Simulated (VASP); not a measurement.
# Gap, carriers and strain in KI, part 6 of 6

The runs below take KI at its given cell and follow the band edges through several levels. The start is a computed cell from the Materials Project.

VASP 6.6.1, plane waves and PAW; the level of theory is named at each step.

So far, least gap on mesh and path (eV): step 3 (bands on a dense mesh, LDA) 3.00; step 5 (bands with spin-orbit coupling, LDA, spin-orbit coupling) 2.93; step 8 (bands on the mesh of the strain series, LDA) 3.00; step 10 (bands of the strained cell, strain hydrostatic -0.5 %, LDA) 3.03; step 14 (bands of the strained cell, strain along x -0.5 %, LDA) 2.99.

**18. Orbitals for bands with HSE06**

This step: PBE; plane waves and PAW (K_sv, I) (VASP 6.6.1).

The hybrid starts from PBE orbitals, which saves many expensive cycles.

The input, INCAR:

```
SYSTEM = KI
PREC = Accurate
ENCUT = 400
EDIFF = 1E-05
NELM = 100
ISMEAR = 0
SIGMA = 0.02
LREAL = .FALSE.
ALGO = Normal
GGA = PE
NBANDS = 14
LORBIT = 11
LWAVE = .TRUE.
LCHARG = .FALSE.
KPAR = 4
```

The input, POSCAR:

```
KI
1.0
    4.2911970000      0.0000000000      0.0000000000
    0.0000000000      4.2911970000      0.0000000000
    0.0000000000      0.0000000000      4.2911970000
K I
1 1
Direct
    0.0000000000      0.0000000000      0.0000000000
    0.5000000000      0.5000000000      0.5000000000
```

The input, KPOINTS:

```
Automatic mesh
0
Gamma
4 4 4
0 0 0
```

The projector-augmented-wave data sets are K_sv and I (LDA family, release 64).

On the command line:

```sh
mpirun -np 4 vasp_std
```

The program printed:

```text
[banner, memory and clock lines left out]
running    4 mpi-ranks, on    1 nodes
 distrk:  each k-point on    1 cores,    4 groups
 distr:  one band on    1 cores,    1 groups

 POSCAR found type information on POSCAR K I
 POSCAR found :  2 types and       2 ions
|                                                                             |
|               ----> ADVICE to this user running VASP <----                  |
|                                                                             |
|     You enforced a specific xc type in the INCAR file but a different       |
|     [... a line on the potential file left out ...]
|     I HOPE YOU KNOW WHAT YOU ARE DOING!                                     |
|                                                                             |

 LDA part: xc-table for (Slater+PW92), standard interpolation
 POSCAR, INCAR and KPOINTS ok, starting setup
 FFT: planning ... GRIDC
 FFT: planning ... GRID_SOFT
 FFT: planning ... GRID
 WAVECAR not read
 entering main loop
       N       E                     dE             d eps       ncg     rms          rms(c)
DAV:   1     0.820662062801E+02    0.82066E+02   -0.58165E+03   280   0.806E+02
DAV:   2    -0.651812200096E+00   -0.82718E+02   -0.77613E+02   352   0.224E+02
DAV:   3    -0.529495663622E+01   -0.46431E+01   -0.46257E+01   388   0.447E+01
DAV:   4    -0.549445132576E+01   -0.19949E+00   -0.19941E+00   450   0.944E+00
DAV:   5    -0.549614206033E+01   -0.16907E-02   -0.16907E-02   382   0.908E-01    0.286E+00
DAV:   6    -0.540799654796E+01    0.88146E-01   -0.69513E-02   334   0.170E+00    0.201E+00
DAV:   7    -0.539002184139E+01    0.17975E-01   -0.95807E-02   352   0.182E+00    0.701E-01
DAV:   8    -0.539238828836E+01   -0.23664E-02   -0.13207E-02   346   0.747E-01    0.111E-01
DAV:   9    -0.539247591276E+01   -0.87624E-04   -0.39101E-04   376   0.142E-01    0.693E-02
DAV:  10    -0.539254367752E+01   -0.67765E-04   -0.75382E-05   350   0.552E-02    0.216E-02
DAV:  11    -0.539255830853E+01   -0.14631E-04   -0.25447E-05   308   0.336E-02    0.162E-02
DAV:  12    -0.539255814944E+01    0.15910E-06   -0.89894E-07   272   0.727E-03
   1 F= -.53925581E+01 E0= -.53925581E+01  d E =-.143209E-31
 writing wavefunctions
```

Run time: 2.6 s. Hardware: 4 MPI ranks of Intel Xeon Platinum 8488C (Sapphire Rapids), shared host; peak memory 0.57 GiB; 8 s of CPU time.

From OUTCAR (step 18):

```text
   k-points           NKPTS =     10   k-points in BZ     NKDIM =     10   number of bands    NBANDS=     14

   NELECT =      16.0000    total number of electrons

 E-fermi :   1.1003

 k-point     1 :       0.0000    0.0000    0.0000
  band No.  band energies     occupation
    ...
      4     -11.9086      2.00000
      5     -10.2301      2.00000
      6       0.5782      2.00000
      7       0.5782      2.00000
      8       0.5782      2.00000
      9       4.2688      0.00000
     10       5.7110      0.00000
     11       5.7110      0.00000
     12       9.3214      0.00000
     13       9.3214      0.00000
    ...

  Total        0.2720058      0.2720058      0.2720058     -0.0000000     -0.0000000      0.0000000
  in kB        5.5151001      5.5151001      5.5151001     -0.0000000     -0.0000000      0.0000000
  external PRESSURE =       5.5151001 kB  Pullay stress =       0.0000000 kB

  FREE ENERGIE OF THE ION-ELECTRON SYSTEM (eV)
  ---------------------------------------------------
  free  energy   TOTEN  =        -5.3925581494 eV

  energy  without entropy=       -5.3925581494  energy(sigma->0) =       -5.39255815

[... 7 parts as in an earlier step ...]

[... 10 further parts left out ...]
```

The PAW data sets were made with LDA, a small mismatch for this functional.

A gap read on the k-mesh alone can miss the band edges.

Numbers from this step:

| Quantity | Value |
| --- | --- |
| bands | 14 |
| irreducible k-points | 10 |
| symmetry operations | 48 |
| free energy (TOTEN) | -5.393 eV |
| Fermi energy | 1.100 eV |
| pressure | 0.5515 GPa |
| gap on the k-mesh | 3.331 eV |
| least direct gap on the k-mesh | 3.691 eV |

At this level the gap is 3.33 eV on the k-mesh of the self-consistent run, which can miss the band edges.

**19. Bands with HSE06**

This step: HSE06; plane waves and PAW (K_sv, I) (VASP 6.6.1).

A quarter of screened exact exchange corrects much of the semilocal gap error; its cost forces a coarser mesh.

The input, INCAR:

```
SYSTEM = KI
PREC = Accurate
ENCUT = 400
EDIFF = 1E-06
NELM = 100
ISMEAR = 0
SIGMA = 0.02
LREAL = .FALSE.
ALGO = Normal
LHFCALC = .TRUE.
AEXX = 0.25
GGA = PE
HFSCREEN = 0.2
LASPH = .TRUE.
NBANDS = 14
PRECFOCK = Fast
LORBIT = 11
LWAVE = .FALSE.
LCHARG = .FALSE.
KPAR = 4
ISIF = 2
```

POSCAR is that of step 18.

KPOINTS is that of step 18.

The input, KPOINTS_OPT:

```
Line mode
8
Line-mode
Reciprocal
  0.00000000   0.00000000   0.00000000 GAMMA
  0.00000000   0.50000000   0.00000000 X

  0.00000000   0.50000000   0.00000000 X
  0.50000000   0.50000000   0.00000000 M

  0.50000000   0.50000000   0.00000000 M
  0.00000000   0.00000000   0.00000000 GAMMA

  0.00000000   0.00000000   0.00000000 GAMMA
  0.50000000   0.50000000   0.50000000 R

  0.50000000   0.50000000   0.50000000 R
  0.00000000   0.50000000   0.00000000 X

  0.50000000   0.50000000   0.00000000 M
  0.50000000   0.50000000   0.50000000 R
```

The run starts from files that an earlier step left in the folder.

On the command line:

```sh
mpirun -np 4 vasp_std
```

The program printed:

```text
[banner, memory and clock lines left out]
running    4 mpi-ranks, on    1 nodes
 distrk:  each k-point on    1 cores,    4 groups
 distr:  one band on    1 cores,    1 groups

 POSCAR found type information on POSCAR K I
 POSCAR found :  2 types and       2 ions
 [... a notice as in an earlier step ...]

 LDA part: xc-table for (Slater+PW92), standard interpolation
 found WAVECAR, reading the header
 POSCAR, INCAR and KPOINTS ok, starting setup
 FFT: planning ... GRIDC
 FFT: planning ... GRID_SOFT
 FFT: planning ... GRID
 reading WAVECAR
 the WAVECAR file was read successfully
 initial charge from wavefunction
 entering main loop
       N       E                     dE             d eps       ncg     rms          rms(c)
DAV:   1    -0.628179028500E+01   -0.62818E+01   -0.31374E-01   304   0.497E+00    0.397E+00
DAV:   2    -0.628442981329E+01   -0.26395E-02   -0.10799E-02   354   0.687E-01    0.251E+00
DAV:   3    -0.628393144452E+01    0.49837E-03   -0.33704E-04   356   0.162E-01    0.148E+00
DAV:   4    -0.628372963358E+01    0.20181E-03   -0.79132E-05   402   0.757E-02    0.864E-01
DAV:   5    -0.628365893344E+01    0.70700E-04   -0.28304E-05   382   0.410E-02    0.502E-01
DAV:   6    -0.628363572074E+01    0.23213E-04   -0.11171E-05   388   0.223E-02    0.290E-01
DAV:   7    -0.628362828769E+01    0.74331E-05   -0.34070E-06   396   0.122E-02    0.169E-01
DAV:   8    -0.628362606644E+01    0.22213E-05   -0.15052E-06   352   0.820E-03    0.972E-02
DAV:   9    -0.628362560129E+01    0.46514E-06   -0.49653E-07   290   0.529E-03
   1 F= -.62836256E+01 E0= -.62836256E+01  d E =-.139965E-12
 Start KPOINTS_OPT (optional k-point list driver)
k-point batch [1-10\48]
       N       E                     dE             ncg
DAV:   1    -0.669999562502E+03   -0.24878E+04      280
DAV:   2    -0.164063359291E+04   -0.97063E+03      346
DAV:   3    -0.171360401328E+04   -0.72970E+02      382
DAV:   4    -0.171666263651E+04   -0.30586E+01      474
DAV:   5    -0.171672126887E+04   -0.58632E-01      384
DAV:   6    -0.171672259091E+04   -0.13220E-02      438
DAV:   7    -0.171672262213E+04   -0.31213E-04      332
DAV:   8    -0.171672262249E+04   -0.36046E-06      254
[...]
k-point batch [41-48\48]
       N       E                     dE             ncg
DAV:   1    -0.402664825052E+02   -0.45184E+04      224
DAV:   2    -0.682420510072E+03   -0.64215E+03      284
DAV:   3    -0.727434745610E+03   -0.45014E+02      304
DAV:   4    -0.729182747563E+03   -0.17480E+01      376
DAV:   5    -0.729215246997E+03   -0.32499E-01      318
DAV:   6    -0.729216056647E+03   -0.80965E-03      358
DAV:   7    -0.729216077504E+03   -0.20857E-04      286
DAV:   8    -0.729216077806E+03   -0.30123E-06      238
```

Wall time 92 s (4 MPI ranks); peak memory 1.1 GiB.

From OUTCAR (step 19):

```text
   k-points           NKPTS =     10   k-points in BZ     NKDIM =     64   number of bands    NBANDS=     14

   NELECT =      16.0000    total number of electrons

  exchange ACFDT corr.  =         0.00000000  see jH, gK, PRB 81, 115126

 E-fermi :   0.3385

 k-point     1 :       0.0000    0.0000    0.0000
  band No.  band energies     occupation
    ...
      4     -13.6381      2.00000
      5     -11.8785      2.00000
      6      -0.1455      2.00000
      7      -0.1455      2.00000
      8      -0.1455      2.00000
      9       4.5695      0.00000
     10       6.0703      0.00000
     11       6.0703      0.00000
     12      10.0945      0.00000
     13      10.0945      0.00000
    ...

  Total        0.1400587      0.1400587      0.1400587     -0.0000000      0.0000000     -0.0000000
  in kB        2.8397839      2.8397839      2.8397839     -0.0000000      0.0000000     -0.0000000
  external PRESSURE =       2.8397839 kB  Pullay stress =       0.0000000 kB

 POSITION                                       TOTAL-FORCE (eV/Angst)
 -----------------------------------------------------------------------------------
      0.00000      0.00000      0.00000         0.000000      0.000000      0.000000
      2.14560      2.14560      2.14560         0.000000      0.000000      0.000000
 -----------------------------------------------------------------------------------
    total drift:                                0.000001      0.000001      0.000001

  FREE ENERGIE OF THE ION-ELECTRON SYSTEM (eV)
  ---------------------------------------------------
  free  energy   TOTEN  =        -6.2836256013 eV

  energy  without entropy=       -6.2836256013  energy(sigma->0) =       -6.28362560

[... 7 parts as in an earlier step ...]

[... 9 further parts left out ...]
```

The k-mesh is coarse for exact exchange; levels may shift by about 0.1 eV on a finer one.

This step gave:

```yaml
scf_cycles: 9
free_energy_toten: -6.284 eV
fermi_energy: 0.3385 eV
pressure: 0.2840 GPa
least_gap_on_mesh_and_path: 4.324 eV
least_direct_gap_on_mesh_and_path: 4.715 eV
```

The electronic bands at the labelled points (eV, zero at the valence-band top; v1 is the highest filled band, c1 the lowest empty one):

```tsv
point	v3	v2	v1	c1	c2	c3	c4
Γ	-0.39	-0.39	-0.39	4.32	5.83	5.83	9.85
0.57 of the way	-1.79	-0.33	-0.33	5.60	6.45	7.55	9.63
X	-2.44	-0.30	-0.30	6.51	7.43	8.10	8.24
0.43 of the way	-2.23	-0.99	-0.19	6.32	6.85	8.34	8.76
M	-1.85	-1.85	0.00	4.92	6.84	8.06	8.06
0.57 of the way	-1.35	-1.08	-0.29	5.83	6.63	7.43	8.97
Γ	-0.39	-0.39	-0.39	4.32	5.83	5.83	9.85
0.57 of the way	-1.41	-1.33	-1.33	6.71	7.19	7.19	8.39
R	-1.77	-1.77	-1.77	6.63	6.63	6.63	10.35
0.57 of the way	-2.08	-0.97	-0.88	6.44	6.93	7.85	8.31
X	-2.44	-0.30	-0.30	6.51	7.43	8.10	8.24
jump to M	-1.85	-1.85	0.00	4.92	6.84	8.06	8.06
0.57 of the way	-1.80	-1.80	-1.19	5.79	7.06	7.06	9.08
R	-1.77	-1.77	-1.77	6.63	6.63	6.63	10.35
```

Of the projections kept (K, I), the largest for each band there; the rest of the weight can lie on other orbitals:

```tsv
point	v3	v2	v1	c1	c2	c3	c4
Γ	I 0.99	I 0.99	I 0.99	I 0.63	K 0.71	K 0.71	K 0.88
X	I 0.97	I 0.99	I 0.99	I 0.63	K 1.00	I 1.00	I 0.61
M	I 0.96	I 0.96	I 1.00	K 0.69	K 0.58	K 0.78	K 0.78
Γ	I 0.99	I 0.99	I 0.99	I 0.63	K 0.71	K 0.71	K 0.88
R	I 0.98	I 0.98	I 0.98	K 0.53	K 0.53	K 0.53	K 0.75
X	I 0.97	I 0.99	I 0.99	I 0.63	K 1.00	I 1.00	I 0.61
```

The electronic bands as a text plot (rows in eV, shown from -2.4 to 7.7 only):

```
    7.5 |    +  ++           ++        ++          +   +++ ++
    7.0 |   +  +  ++++++++               +++     ++ +++   +  +
    6.6 |    ++ +++       ++++++     ++++++ ++++++++++ +++    +++
    6.2 |  ++ ++   +        +  +++ ++      +     +++          +
    5.8 |+++ +      +     ++ ++ +++  ++                      +
    5.4 |   +        +         +                           ++
    4.9 |  +          ++++                                +
    4.5 |++                     +++++
    4.1 |
    3.7 |
    3.3 |
    2.8 |
    2.4 |
    2.0 |
    1.6 |
    1.1 |
    0.7 |
    0.3 |
   -0.1 |     *****************                          **
   -0.5 |*****   **            ********               ***  *
   -1.0 |  *       *         ***     ****           **      *
   -1.4 |   *       *       ***        *****     ***         **
   -1.8 |    *       ********               ********      *******
   -2.2 |     *******                               ******
         Γ      X      M          Γ            R        X|M     R
```

At this level the gap is 4.32 eV.

**20. Summary of results**

```json
{"gap, LDA": "3.00 eV", "gap with spin-orbit coupling": "2.93 eV", "gap, HSE06 without spin-orbit coupling": "4.32 eV", "electron masses, over edge bands and x, y, z, with spin-orbit coupling": "0.27 to 0.27 electron masses", "hole masses, over edge bands and x, y, z, with spin-orbit coupling": "0.35 to 2.6 electron masses", "mean electronic dielectric constant": "3.35"}
```

What this shows: In this Pm-3m structure, which need not be the stable phase, the LDA gap is 3.00 eV and indirect; the smallest direct gap is 3.37 eV. Spin-orbit coupling changes the gap by -0.06 eV. HSE06, on a coarser mesh, gives 4.32 eV, 1.33 eV more. The two step lengths give masses within 3 % of each other, so the edges are near parabolic along x, y and z; other directions were not tested. Stretching all axes by 0.5 % moves the gap by -36 meV. Where a small direct gap sets a mass, a semilocal functional that makes the gap too small makes the mass too light; phonons, excitons and temperature are left out.

[Lines on the potential files, build, host, timing and source positions are cut from VASP's logs without a mark.]

[Logs are printed without paths, hosts, clocks, repeated set-up lines and the standing remarks that a program may print on its own settings, such as how far it seeks lower states.]

[Hosts, paths, dates, database ids (printed as entryN), source tags and the programs' standing remarks are cut or masked in the printed files.]

[In band tables of VASP the shares of atoms and orbitals are scaled to a sum of 1 inside the atoms' spheres.]
